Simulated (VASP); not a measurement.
# Cu3Pd (Pm-3m) in VASP: relaxation of cell and atoms with PBEsol

Aim: the relaxation of cell and atoms of Cu3Pd with PBEsol.

Everything below comes from runs of VASP 6.6.1. Logs are shortened: lines on timing, memory, paths and dates and some standing lists are left out, and cuts for length are marked.

## (1) The cell of the first run

Symmetry: Pm-3m, No. 221, cubic system. Conventional cell: a = 3.654 Å, b = 3.654 Å, c = 3.654 Å, α = 90.00°, β = 90.00°, γ = 90.00°. Cu (site symmetry 4/mmm) is surrounded by 8 Cu at 2.58 Å and 4 Pd at 2.58 Å. Around Pd (site symmetry m-3m) lie 12 Cu at 2.58 Å.

## (2) Relaxation of cell and atoms, PBEsol (cell and atoms relaxed tightly for response)

File INCAR:

```
PREC = Accurate
ENCUT = 600
EDIFF = 1E-6
ISMEAR = -1
SIGMA = 0.15
LREAL = False
LASPH = True
NELM = 100
ALGO = Normal
ISIF = 3
LWAVE = False
LCHARG = False
GGA = PS
IBRION = 2
NSW = 80
EDIFFG = -0.001
```

File KPOINTS:

```
Automatic mesh
0
Gamma
  12 12 12
```

File POSCAR:

```
Cu3Pd
1.0
    3.6537809635      0.0000000000      0.0000000000
    0.0000000000      3.6537809635      0.0000000000
    0.0000000000      0.0000000000      3.6537809635
Cu Pd
3 1
Direct
    0.0000000000      0.5000000000      0.5000000000
    0.5000000000      0.0000000000      0.5000000000
    0.5000000000      0.5000000000      0.0000000000
    0.0000000000      0.0000000000      0.0000000000
```

Potentials or basis: VASP PAW PBE potentials, release 64 (Cu, Pd).

Launch:

```sh
cat potpaw_PBE.64/Cu/POTCAR potpaw_PBE.64/Pd/POTCAR > POTCAR
mpirun -np 1 vasp_std > vasp.out
```

OUTCAR:

```text
PREC = Accurate
   ENCUT = 600
   EDIFF = 1E-6
   ISMEAR = -1
   LREAL = False
   LASPH = True
   NELM = 100
   ISIF = 3
   GGA = PS
   IBRION = 2
   NSW = 80
   EDIFFG = -0.001

 ion  position               nearest neighbor table
   1  0.000  0.500  0.500-   2 2.58   3 2.58   4 2.58   3 2.58   4 2.58   2 2.58   4 2.58   4 2.58
                             2 2.58   3 2.58   3 2.58   2 2.58
   2  0.500  0.000  0.500-   1 2.58   3 2.58   4 2.58   3 2.58   4 2.58   1 2.58   3 2.58   3 2.58
                             1 2.58   4 2.58   4 2.58   1 2.58
   3  0.500  0.500  0.000-   1 2.58   2 2.58   4 2.58   1 2.58   2 2.58   2 2.58   4 2.58   2 2.58
                             1 2.58   4 2.58   1 2.58   4 2.58
   4  0.000  0.000  0.000-   1 2.58   2 2.58   3 2.58   1 2.58   2 2.58   1 2.58   3 2.58   1 2.58
                             2 2.58   3 2.58   2 2.58   3 2.58

  LATTYP: Found a simple cubic cell.
 ALAT       =     3.6537809635

  Lattice vectors:

 A1 = (   3.6537809635,   0.0000000000,   0.0000000000)
 A2 = (   0.0000000000,   3.6537809635,   0.0000000000)
 A3 = (   0.0000000000,   0.0000000000,   3.6537809635)

Analysis of symmetry for initial positions (statically):
=====================================================================
 Subroutine PRICEL returns:
 Original cell was already a primitive cell.

 Routine SETGRP: Setting up the symmetry group for a
 simple cubic supercell.

 Subroutine GETGRP returns: Found 48 space group operations
 (whereof 48 operations were pure point group operations)
 out of a pool of 48 trial point group operations.

The static configuration has the point symmetry O_h .

Analysis of symmetry for dynamics (positions and initial velocities):
=====================================================================
 Subroutine PRICEL returns:
 Original cell was already a primitive cell.

 Routine SETGRP: Setting up the symmetry group for a
 simple cubic supercell.

 Subroutine GETGRP returns: Found 48 space group operations
 (whereof 48 operations were pure point group operations)
 out of a pool of 48 trial point group operations.

The dynamic configuration has the point symmetry O_h .

 Subroutine INISYM returns: Found 48 space group operations
 (whereof 48 operations are pure point group operations),
 and found     1 'primitive' translations

----------------------------------------------------------------------------------------

                                     Primitive cell

  volume of cell :      48.7784

  direct lattice vectors                    reciprocal lattice vectors
     3.653780964  0.000000000  0.000000000     0.273689094  0.000000000  0.000000000
     0.000000000  3.653780964  0.000000000     0.000000000  0.273689094  0.000000000
     0.000000000  0.000000000  3.653780964     0.000000000  0.000000000  0.273689094

  length of vectors
     3.653780964  3.653780964  3.653780964     0.273689094  0.273689094  0.273689094

  position of ions in fractional coordinates (direct lattice)
     0.000000000  0.500000000  0.500000000
     0.500000000  0.000000000  0.500000000
     0.500000000  0.500000000  0.000000000
     0.000000000  0.000000000  0.000000000

  ion indices of the primitive-cell ions
   primitive index   ion index
                 1           1
                 2           2
                 3           3
                 4           4

----------------------------------------------------------------------------------------

 KPOINTS: Automatic mesh

Automatic generation of k-mesh.
 Grid dimensions read from file:
 generate k-points for:   12   12   12

 Generating k-lattice:

  Cartesian coordinates                     Fractional coordinates (reciprocal lattice)
     0.022807424  0.000000000  0.000000000     0.083333333  0.000000000  0.000000000
     0.000000000  0.022807424  0.000000000     0.000000000  0.083333333  0.000000000
     0.000000000  0.000000000  0.022807424     0.000000000  0.000000000  0.083333333

  Length of vectors
     0.022807424  0.022807424  0.022807424

  Shift w.r.t. Gamma in fractional coordinates (k-lattice)
     0.000000000  0.000000000  0.000000000

 Subroutine IBZKPT returns following result:
 ===========================================

 Found     84 irreducible k-points:

 Following reciprocal coordinates:
            Coordinates               Weight
  0.000000  0.000000  0.000000      1.000000
  0.083333  0.000000  0.000000      6.000000
  0.166667  0.000000  0.000000      6.000000
  0.250000  0.000000  0.000000      6.000000
  0.333333  0.000000  0.000000      6.000000
  0.416667  0.000000  0.000000      6.000000
[... 16 lines left out ...]
  0.333333  0.333333  0.000000     12.000000
  0.416667  0.333333  0.000000     24.000000
 [... further k-points ...]
   k-points           NKPTS =     84   k-points in BZ     NKDIM =     84   number of bands    NBANDS=     25
   number of dos      NEDOS =    301   number of ions     NIONS =      4
   total plane-waves  NPLWV =  27000
   dimension x,y,z NGX =    30 NGY =   30 NGZ =   30
   dimension x,y,z NGXF=    60 NGYF=   60 NGZF=   60
   ions per type =               3   1
   NGX,Y,Z   is equivalent  to a cutoff of  13.65, 13.65, 13.65 a.u.
   NGXF,Y,Z  is equivalent  to a cutoff of  27.30, 27.30, 27.30 a.u.
 SYSTEM =  unknown system
   PREC   = accura    normal or accurate (medium, high low for compatibility)
   ISTART =      0    job   : 0-new  1-cont  2-samecut
   ICHARG =      2    charge: 1-file 2-atom 10-const
   ISPIN  =      1    spin polarized calculation?
   LNONCOLLINEAR =      F non collinear calculations
   LSORBIT =      F    spin-orbit coupling
   LASPH  =      T    aspherical Exc in radial PAW
   ENCUT  =  600.0 eV  44.10 Ry    6.64 a.u.   7.30  7.30  7.30*2*pi/ulx,y,z
   NELM   =    100;   NELMIN=  2; NELMDL= -5     # of ELM steps
   EDIFF  = 0.1E-05   stopping-criterion for ELM
   LREAL  =      F    real-space projection
   EDIFFG = -.1E-02   stopping-criterion for IOM
   NSW    =     80    number of steps for IOM
   IBRION =      2    ionic relax: 0-MD 1-quasi-New 2-CG
   NFREE  =      1    steps in history (QN), initial steepest desc. (CG)
   ISIF   =      3    stress and relaxation
   ISYM   =      2    0-nonsym 1-usesym 2-fastsym
   POTIM  = 0.5000    time-step for ionic-motion
   TEBEG  =    0.0;   TEEND  =   0.0 temperature during run
   PSTRESS=    0.0 pullay stress
   NELECT =      43.0000    total number of electrons
   NUPDOWN=      -1.0000    fix difference up-down
   EMIN   =  10.00;   EMAX   =-10.00  energy-range for DOS
   EFERMI =   0.00;   METHOD = LEGACY
   ISMEAR =    -1;   SIGMA  =   0.15  broadening in eV -4-tet -1-fermi 0-gaus
   EFERMI_NEDOS =   21; number of points for ismear=-14 and -15
   IALGO  =     38    algorithm
   IMIX   =      4    mixing-type and parameters
     AMIX     =   0.40;   BMIX     =  1.00
     AMIX_MAG =   1.60;   BMIX_MAG =  1.00
  volume/ion in A,a.u.               =      12.19        82.29
  Fermi-wavevector in a.u.,A,eV,Ry     =   1.569719  2.966338 33.524980  2.464017
  Thomas-Fermi vector in A             =   2.671559
   LORBIT       =      0    0 simple, 1 ext, 2 COOP (PROOUT), +10 PAW based schemes
   GGA     = PS    functional components
   LHFCALC =     F    Hartree Fock is set to
   AEXX    =    0.0000 exact exchange contribution
   IVDW    =     0    specifies the selected vdW correction
   LEPSILON=     F    determine dielectric tensor
   LRPA    =     F    only Hartree local field effects (RPA)
 conjugate gradient relaxation of ions
 non-spin polarized calculation
  energy-cutoff  :      600.00
  volume of cell :       48.78
 maximum number of plane-waves:      1654
 NGX is ok and might be reduce to    30
   NGX = 15   NGY = 15   NGZ = 15

--------------------------------------- Ionic step        1  -------------------------------------------

 number of electron      42.9999988 magnetization

 Free energy of the ion-electron system (eV)
  ---------------------------------------------------
  ext. energy  EPLUGINS =         0.00000000
  ---------------------------------------------------
  free energy    TOTEN  =       -19.33423627 eV

  energy without entropy =      -19.22456325  energy(sigma->0) =      -19.27939976

------------------------ aborting loop because EDIFF is reached ----------------------------------------

  FORCE on cell =-STRESS in cart. coord.  units (eV):
  Direction    XX          YY          ZZ          XY          YZ          ZX
  --------------------------------------------------------------------------------------
  -------------------------------------------------------------------------------------
  Total        0.2352162      0.2352162      0.2352162     -0.0000000     -0.0000000      0.0000000
  in kB        7.7259225      7.7259225      7.7259225     -0.0000000     -0.0000000      0.0000000
  external PRESSURE =       7.7259225 kB  Pullay stress =       0.0000000 kB

 VOLUME and BASIS-vectors are now :
 -----------------------------------------------------------------------------
  energy-cutoff  :      600.00
  volume of cell :       48.78
      direct lattice vectors                 reciprocal lattice vectors
     3.653780964  0.000000000  0.000000000     0.273689094  0.000000000  0.000000000
     0.000000000  3.653780964  0.000000000     0.000000000  0.273689094  0.000000000
     0.000000000  0.000000000  3.653780964     0.000000000  0.000000000  0.273689094
[... 39 lines left out ...]
 POSITION                                       TOTAL-FORCE (eV/Angst)
 -----------------------------------------------------------------------------------
     -0.00000      1.83207      1.83207        -0.000000      0.000000      0.000000
      1.83207     -0.00000      1.83207         0.000000     -0.000000      0.000000
      1.83207      1.83207      0.00000         0.000000      0.000000      0.000000
      0.00000      0.00000      0.00000         0.000000      0.000000      0.000000
 -----------------------------------------------------------------------------------
    total drift:                                0.000000      0.000000     -0.000000

  FREE ENERGIE OF THE ION-ELECTRON SYSTEM (eV)
  ---------------------------------------------------
  free  energy   TOTEN  =       -19.3339224556 eV

  energy  without entropy=      -19.2235109958  energy(sigma->0) =      -19.27871673

--------------------------------------- Ionic step        3  -------------------------------------------

 number of electron      42.9999991 magnetization

 Free energy of the ion-electron system (eV)
  ---------------------------------------------------
  ext. energy  EPLUGINS =         0.00000000
  ---------------------------------------------------
  free energy    TOTEN  =       -19.33457183 eV

  energy without entropy =      -19.22459201  energy(sigma->0) =      -19.27958192

 E-fermi :   8.2538     XC(G=0): -13.1820

 val. band max:        8.2456866217   @ k =   0.5000   0.5000   0.2500
 cond. band min:       8.2730756232   @ k =   0.5000   0.5000   0.1667
 fundamental gap:      0.0273890015
 Fermi energy:         8.2538130276

 k-point     1 :       0.0000    0.0000    0.0000
  band No.  band energies     occupation
      1      -0.5800      2.00000
      2       2.9384      2.00000
      3       2.9384      2.00000
      4       3.7020      2.00000
      5       3.7020      2.00000
      6       3.7020      2.00000
[... 17 lines left out ...]
     24      10.3040      0.00000
     25      16.6736      0.00000
[... 621 lines left out ...]
      3       4.0618      2.00000
      4       4.3365      2.00000
      5       4.4143      2.00000
      6       4.5869      2.00000
[... 17 lines left out ...]
     24      11.5409      0.00000
     25      16.1046      0.00000

 [... further k-points ...]
[... 5 lines left out ...]
  --------------------------------------------------------------------------------------
  -------------------------------------------------------------------------------------
  Total       -0.0025211     -0.0025211     -0.0025211      0.0000000      0.0000000      0.0000000
  in kB       -0.0825231     -0.0825231     -0.0825231      0.0000000      0.0000000      0.0000000
  external PRESSURE =      -0.0825231 kB  Pullay stress =       0.0000000 kB

 VOLUME and BASIS-vectors are now :
 -----------------------------------------------------------------------------
  energy-cutoff  :      600.00
  volume of cell :       48.95
      direct lattice vectors                 reciprocal lattice vectors
     3.657983005  0.000000000  0.000000000     0.273374698  0.000000000  0.000000000
    -0.000000000  3.657983005  0.000000000    -0.000000000  0.273374698  0.000000000
    -0.000000000 -0.000000000  3.657983005    -0.000000000 -0.000000000  0.273374698

 POSITION                                       TOTAL-FORCE (eV/Angst)
 -----------------------------------------------------------------------------------
     -0.00000      1.82899      1.82899        -0.000000      0.000000      0.000000
      1.82899     -0.00000      1.82899         0.000000      0.000000      0.000000
      1.82899      1.82899      0.00000         0.000000     -0.000000      0.000000
      0.00000      0.00000      0.00000         0.000000      0.000000      0.000000
 -----------------------------------------------------------------------------------
    total drift:                                0.000000      0.000000     -0.000000

  FREE ENERGIE OF THE ION-ELECTRON SYSTEM (eV)
  ---------------------------------------------------
  free  energy   TOTEN  =       -19.3345718329 eV

  energy  without entropy=      -19.2245920088  energy(sigma->0) =      -19.27958192

 reached required accuracy - stopping structural energy minimisation
```

It took 2.1 min on 1 thread of Intel Xeon 6975P-C (Granite Rapids), shared host; peak memory 0.26 GiB.

Results:

* Free energy: -19.3346 eV
* Relaxed volume: 12.24 Å³/atom
* Relaxed cell: a = 3.658 Å, b = 3.658 Å, c = 3.658 Å, α = 90.00°, β = 90.00°, γ = 90.00°
* Space group after relaxing (to 0.05 Å): Pm-3m (No. 221)
* Energy gained by relaxing: 0.1 meV/atom
* Ionic steps: 3
* Pressure after relaxing: 0.0 GPa
* Band gap on the k mesh: none (metal or under the smearing width)

The path:
```tsv
step	energy change (eV)	largest force (eV/Å)	pressure (GPa)	volume (Å³)
1	0.0000	0.0000	0.77	48.78
2	0.0003	0.0000	-0.86	49.19
3	-0.0003	0.0000	-0.01	48.95
```

Final structure:
```cif
data_structure
_symmetry_space_group_name_H-M 'P 1'
_symmetry_Int_Tables_number 1
_cell_length_a 3.6580
_cell_length_b 3.6580
_cell_length_c 3.6580
_cell_angle_alpha 90.000
_cell_angle_beta 90.000
_cell_angle_gamma 90.000
_cell_volume 48.95
loop_
_atom_site_label
_atom_site_type_symbol
_atom_site_fract_x
_atom_site_fract_y
_atom_site_fract_z
_atom_site_occupancy
Cu1 Cu 0.00000 0.50000 0.50000 1
Cu2 Cu 0.50000 0.00000 0.50000 1
Cu3 Cu 0.50000 0.50000 0.00000 1
Pd1 Pd 0.00000 0.00000 0.00000 1
```

Caveat: the PAW data sets were made with another functional, which shifts forces and pressure a little.
